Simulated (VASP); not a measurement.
This VASP 6.6.1 run on Sc2InC needs a look.

The input INCAR:

```
SYSTEM = Sc2InC
PREC = Accurate
ENCUT = 520
EDIFF = 1E-6
ISMEAR = -5
SIGMA = 0.05
LREAL = .FALSE.
LASPH = .TRUE.
NELM = 89
ALGO = Normal
ISIF = 2
LWAVE = .FALSE.
LCHARG = .TRUE.
GGA = PE
LUSE_VDW = .TRUE.
IVDW_NL = 2
BPARAM = 10.0
CPARAM = 0.0093
LORBIT = 11
LELF = .TRUE.
LVHAR = .TRUE.
```

Contents of KPOINTS:

```
regular mesh
0
G
  1 1 1
  0 0 0
```

Contents of POSCAR:

```
Sc2InC
3.3946
    0.999990206828      0.000000000000      0.000000000000
   -0.499995103400      0.866016922642      0.000000000000
    0.000000000000      0.000000000000      4.574969752224
In Sc C
2 4 2
Direct
    0.3333333333      0.6666666667      0.7500000000
    0.6666666667      0.3333333333      0.2500000000
    0.3333333333      0.6666666667      0.4199295500
    0.3333333333      0.6666666667      0.0800704500
    0.6666666667      0.3333333333      0.9199295500
    0.6666666667      0.3333333333      0.5800704500
    0.0000000000      0.0000000000      0.0000000000
    0.0000000000      0.0000000000      0.5000000000
```

Potentials or basis: VASP PAW PBE potentials, release 64 (In_d, Sc_sv, C).

Run with:

```sh
$ cat potpaw_PBE.64/In_d/POTCAR potpaw_PBE.64/Sc_sv/POTCAR potpaw_PBE.64/C/POTCAR > POTCAR
$ mpirun -np 1 vasp_std > vasp.out
```

OUTCAR:

```text
SYSTEM = Sc2InC
   PREC = Accurate
   ENCUT = 520
   EDIFF = 1E-6
   ISMEAR = -5
   LREAL = .FALSE.
   LASPH = .TRUE.
   NELM = 89
   ISIF = 2
   GGA = PE
[... 120 lines left out ...]
|     EEEEEEE  RRRRRR   RRRRRR   OOOOOOO  RRRRRR      ###     ###     ###     |
|     E        R     R  R     R  O     O  R     R     ###     ###     ###     |
|     E        R     R  R     R  O     O  R     R     ###     ###     ###     |
|     EEEEE    RRRRRR   RRRRRR   O     O  RRRRRR       #       #       #      |
|     E        R   R    R   R    O     O  R   R                               |
|     E        R    R   R    R   O     O  R    R      ###     ###     ###     |
|     EEEEEEE  R     R  R     R  OOOOOOO  R     R     ###     ###     ###     |
|                                                                             |
|     IBZKPT: tetrahedron method fails for NKPT<4. NKPT = 1                   |
|                                                                             |
|       ---->  I REFUSE TO CONTINUE WITH THIS SICK JOB ... BYE!!! <----       |
|                                                                             |
 -----------------------------------------------------------------------------
```

On the terminal:

```text
POSCAR found type information on POSCAR InScC
 POSCAR found :  3 types and       8 ions
[... 31 lines left out ...]

1
```

Problem. What happened, and what is wrong with the input?

Solution. The program refused the input. The input holds a flaw that was put in on purpose: tetrahedra on too few k points (ISMEAR = -5; k = 1 × 1 × 1).

The VASP run behind this (8 atoms in its input) lasted 0.5 s of wall time on one MPI rank of Intel Xeon 6975P-C (Granite Rapids). The host was shared with other jobs.
